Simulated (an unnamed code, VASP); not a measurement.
# AlBiO3: VASP beside the unnamed code

Aim: how closely do two programs agree when they are given the same cell, functional and k mesh? The cell is taken from a series of runs on this material, whose earlier steps may have relaxed, scaled, displaced or heated it; both programs get it as it stands.

Main program and level: unnamed code; plane waves, with VASP 6.6.1 beside it; LDA.

## 1. Set-up

The structure is trigonal, space group R3c (No. 161). The conventional cell has a = 5.415 Å, b = 5.415 Å, c = 13.429 Å, α = 90.00°, β = 90.00°, γ = 120.00°. Al has 6 O at 1.90 to 2.00 Å nearest. Nearest to Bi lie 6 O at 2.35 to 2.48 Å. Nearest to O lie 2 Al at 1.90 to 2.00 Å and 2 Bi at 2.35 to 2.48 Å. Farther neighbours and most contacts between anions are not listed.

As a file:

```cif
data_structure
_symmetry_space_group_name_H-M 'P 1'
_symmetry_Int_Tables_number 1
_cell_length_a 5.4600
_cell_length_b 5.4600
_cell_length_c 5.4600
_cell_angle_alpha 59.457
_cell_angle_beta 59.457
_cell_angle_gamma 59.457
_cell_volume 113.68
loop_
_atom_site_label
_atom_site_type_symbol
_atom_site_fract_x
_atom_site_fract_y
_atom_site_fract_z
_atom_site_occupancy
Al1 Al 0.27861 0.27861 0.27861 1
Al2 Al 0.77861 0.77861 0.77861 1
Bi3 Bi 0.00558 0.00558 0.00558 1
Bi4 Bi 0.50558 0.50558 0.50558 1
O5 O 0.54988 0.08438 0.98505 1
O6 O 0.04988 0.48505 0.58438 1
O7 O 0.98505 0.54988 0.08438 1
O8 O 0.48505 0.58438 0.04988 1
O9 O 0.58438 0.04988 0.48505 1
O10 O 0.08438 0.98505 0.54988 1
```

## 2. The unnamed code: G0W0 gap, LDA

The unnamed code runs on its default PAW (the set named soft_2) files.

Quasiparticle shifts depend on high empty states and on the cores, so they are the hardest test of two PAW sets.

Contents of input.yaml:

```yaml
crystal:
  lattice:
    - [2.7075670346, 1.5632145563, 4.4762745626]
    - [-2.7075670346, 1.5632145563, 4.4762745626]
    - [0.0, -3.1264291125, 4.4762745626]
  atoms:
    - { symbol: Al, position: [0.27861, 0.27861, 0.27861] }
    - { symbol: Al, position: [0.77861, 0.77861, 0.77861] }
    - { symbol: Bi, position: [0.005585, 0.005585, 0.005585] }
    - { symbol: Bi, position: [0.505585, 0.505585, 0.505585] }
    - { symbol: O, position: [0.549875, 0.084381, 0.985051] }
    - { symbol: O, position: [0.049875, 0.485051, 0.584381] }
    - { symbol: O, position: [0.985051, 0.549875, 0.084381] }
    - { symbol: O, position: [0.485051, 0.584381, 0.049875] }
    - { symbol: O, position: [0.584381, 0.049875, 0.485051] }
    - { symbol: O, position: [0.084381, 0.985051, 0.549875] }
kpoints:
  mp_grid: { grid: [2, 2, 2] }
hamiltonian:
  xc: lda
scf:
  occupations: { method: fixed }
gw:
  n_empty_bands: 75
  ecut_chi: 114.29
  qp_bands: [v2, c2]
  qp_kpoints: [[0.5, 0.5, 0.0], [0.0, 0.0, 0.0]]
  screening: { model: contour_deformation }
```

On the command line:

```console
$ dft run input.yaml --threads 4 --pin off --max-ram 7372MiB --backend cpu --events-out ev --progress --plain --runs-dir out
```

Numbers of over 12 decimals in the logs are rounded to 6 here.

Output:

```text
Engine: dft, aarch64-unknown-linux-gnu
Pseudopotentials: kind: paw
Pseudopotential: Al, paw, valence charge 3, recommended cutoff 420 eV (normal), Al.paw
Pseudopotential: Bi, paw, valence charge 15, recommended cutoff 420 eV (normal), Bi.paw
Pseudopotential: O, paw, valence charge 6, recommended cutoff 420 eV (normal), O.paw
Functional definition: SPW92
  exchange = slater_x
  correlation = pw_c
Crystal: 10 atoms, lattice volume = 113.675 Å³
Basis set: ecut = 420 eV, 2217 PW (Γ)
Bands: 46, of which v1, the nominal top of the filled ones, is band 36 counted from 1 (35 counted from 0)
Symmetry: 6 space group operations
Space group: R3c (ITA 161), of the structure as read, at distance tolerance 4.8e-5 Å
k-points: 4 of 8
Non-local potential: Al, projectors of the file, l = 0: 2, l = 1: 2, l = 2: 1
Non-local potential: Bi, projectors of the file, l = 0: 2, l = 1: 2, l = 2: 2, l = 3: 2
Non-local potential: O, projectors of the file, l = 0: 2, l = 1: 2, l = 2: 1
PAW form: soft (Blöchl's): semilocal exchange-correlation on the pseudo side does not see the compensation charge
PAW frozen core: Al, regenerated for the run's functional, and the local potential with it (the file was generated under x = pbe(κ = 0.804, μ = 0.219515), c = pbe(β = 0.066725))
PAW frozen core: Bi, regenerated for the run's functional, and the local potential with it (the file was generated under x = pbe(κ = 0.804, μ = 0.219515), c = pbe(β = 0.066725))
PAW frozen core: O, regenerated for the run's functional, and the local potential with it (the file was generated under x = pbe(κ = 0.804, μ = 0.219515), c = pbe(β = 0.066725))
PAW one-centre angular grid: Al, 110 points (default); XC on 64 Gauss nodes
PAW one-centre angular grid: Bi, 590 points (default); XC on 64 Gauss nodes
PAW one-centre angular grid: O, 110 points (default); XC on 64 Gauss nodes
Initial density: superposition of atomic densities (neutral atoms: chi_scale 0, normalization atom), corrected by the library's trained network
Initial wavefunctions: pseudopotential atomic-orbital guess
Functional: x = slater, c = lda
SCF iter   1: F=—  HF=-28535.461331 eV  |F-HF|=—  |Δ(HF+E_count)|=         —  Δρ=1.51e-2  dr2=2.38e-1  ethr=1.77e-3  ⟨swp⟩=4.5  Hψ=678  notcnv=0  defer=32
preconditioner: auto → Resta (q_TF=auto, 2.528 Å⁻¹)  ε∞=3.8  [insulator: Δε(μ)=2.822 eV  Ē_g=17.731 eV  n_scr=26 (ndim 8)  ℏωp=29.6 eV  f_vac=0.000  ε∞_Penn≈3.8]
SCF iter   2: F=—  HF=-28535.402009 eV  |F-HF|=—  |Δ(HF+E_count)|=   5.93e-2  Δρ=4.25e-3  dr2=7.64e-3  ethr=3.30e-4  ⟨swp⟩=2.0  Hψ=280  notcnv=0  defer=32
SCF iter   3: F=—  HF=-28535.399553 eV  |F-HF|=—  |Δ(HF+E_count)|=   2.46e-3  Δρ=1.65e-3  dr2=1.64e-3  ethr=1.06e-5  ⟨swp⟩=2.0  Hψ=263  notcnv=0  defer=32
SCF iter   4: F=—  HF=-28535.398924 eV  |F-HF|=—  |Δ(HF+E_count)|=   6.28e-4  Δρ=3.00e-4  dr2=7.96e-5  ethr=2.27e-6  ⟨swp⟩=2.5  Hψ=319  notcnv=0  defer=32
SCF iter   5: F=—  HF=-28535.398895 eV  |F-HF|=—  |Δ(HF+E_count)|=   2.91e-5  Δρ=3.54e-5  dr2=1.30e-6  ethr=1.11e-7  ⟨swp⟩=2.5  Hψ=248  notcnv=0  defer=14
SCF iter   6: F=-28535.398894 eV  HF=-28535.398894 eV  |F-HF|=7.11e-9  |Δ(HF+E_count)|=   4.50e-7  Δρ=3.81e-6  dr2=1.34e-8  ethr=1.39e-10  ⟨swp⟩=12.8  Hψ=895  notcnv=0
SCF 1 converged in 6 iterations: F = -28535.398894 eV  dr2 = 1.34e-8
  greatest PAW one-centre occupation: 0.991 electrons in one spin orbital (limit 2), on the Bi atom at site 3 (counted from 0), in its partial waves of l = 2
NSCF: frozen V_eff on 4 k-points
G₀W₀ screening: q 1/4
[... further progress lines ...]
NSCF: frozen V_eff on 1 k-points
NSCF: frozen V_eff on 1 k-points
[...]
SCF converged after 6 iterations
Free energy (F): -28535.398894 eV
Harris-Foulkes:  -28535.398894 eV  (|F-HF|=7.11e-9)
Internal energy: -28535.398894 eV  (E = F + TS)
E sigma→0 (E₀):  -28535.398894 eV
Fermi energy:    9.976891 eV
--- Per-component energies (eV) ---
  E_band       = -44.276545
  E_kinetic    = 1708.828859
  E_local      = -4329.210713  (includes V_loc(G=0)·N_el)
  E_nonlocal   = 1454.132071
  E_hartree    = 1423.444661
  E_xc         = -822.785238
  E_vxc        = -917.606032  (∫ρ·V_xc dr)
  E_paw        = -22474.244460  (= ΣΔE_a)
  E_vpaw       = -807.323920  (= ΣTr[D̂ρ^β])
  E_aug_tail   = 0.013863  (compensation charges beyond the density's cutoff)
  E_ewald      = -5496.261129
  E_core_change = 0.683192  (= ΣΔE_core)
  E_smearing   = -0.000000  (= −TS)
  E_closure    = 0.000000  (closes the sum)
  Σ components = -28535.398894   (vs F -28535.398894, Δ=0.00e0)
--- Band table (eV) ---
  k-point 0: bands = [... 32 lower, 9.1646, 9.7127, 9.7127, 9.8585, 16.0858, 16.0858, 16.3402, 16.4845, ... 6 higher]
  k-point 1: bands = [... 32 lower, 9.1426, 9.1426, 9.6252, 9.6252, 13.6699, 13.6699, 15.6337, 15.6337, ... 6 higher]
  k-point 2: bands = [... 32 lower, 8.9539, 9.2119, 9.3765, 9.9769, 12.9179, 14.6268, 14.9438, 15.2443, ... 6 higher]
  k-point 3: bands = [... 32 lower, 9.0933, 9.0933, 9.9158, 9.9158, 13.4613, 13.4613, 15.9353, 15.9353, ... 6 higher]
--- G₀W₀: contour deformation, 5 samples at zero and on the imaginary axis and 1 off it, 8 q-points, 75 empty bands' worth ---
  eigenvalues of the whole cell's RPA ε∞ on this k-mesh (on a slab, of 1 + 4πα/V) = 7.6008, 7.6008, 7.8938; static W/v taken at q = 0 is 0.129919
  bands read: the sum over 111 bands ends inside a degenerate multiplet in 2 slots, whose members it reads at an even weight; the widest, k=3: bands 111 to 114 (counted from 1) at 1/4 each
    ik  band        ε_KS         Σx   Σc(E_QP)       V_xc       Z   E_QP_lin       E_QP  E_QP is
     0    35      9.7127   -26.1282     5.2585   -21.1455  0.7329     9.9873     9.9886  root
     0    36      9.8585   -25.5766     5.0280   -20.8467  0.7352    10.1553    10.1567  root
     0    37     16.0858   -11.8768    -3.9038   -17.4091  0.7795    17.7716    17.7143  root
     0    38     16.0858   -11.8768    -3.9038   -17.4091  0.7795    17.7716    17.7143  root
     2    35      9.3765   -25.2448     5.0255   -20.4813  0.7354     9.6374     9.6385  root
     2    36      9.9769   -24.7315     4.2177   -20.9149  0.7499    10.3757    10.3779  root
     2    37     12.9179   -11.5935    -3.1035   -15.9715  0.7994    14.2134    14.1924  root
     2    38     14.6268   -10.0858    -3.7636   -15.2949  0.7988    16.1108    16.0723  root
```

It took 4.1 s on 4 threads of Arm Neoverse V1, shared host; peak memory 0.46 GiB.

[end of part 1 of 2]

[Lines on the potential files, build, host, timing and source positions are cut from VASP's logs without a mark.]

[Logs are printed without paths, hosts, clocks, repeated set-up lines and the standing remarks that a program may print on its own settings, such as how far it seeks lower states.]

[Hosts, paths, dates, database ids (printed as entryN), source tags and the programs' standing remarks are cut or masked in the printed files.]

[VASP runs that did not converge can be left out without a line of their own.]
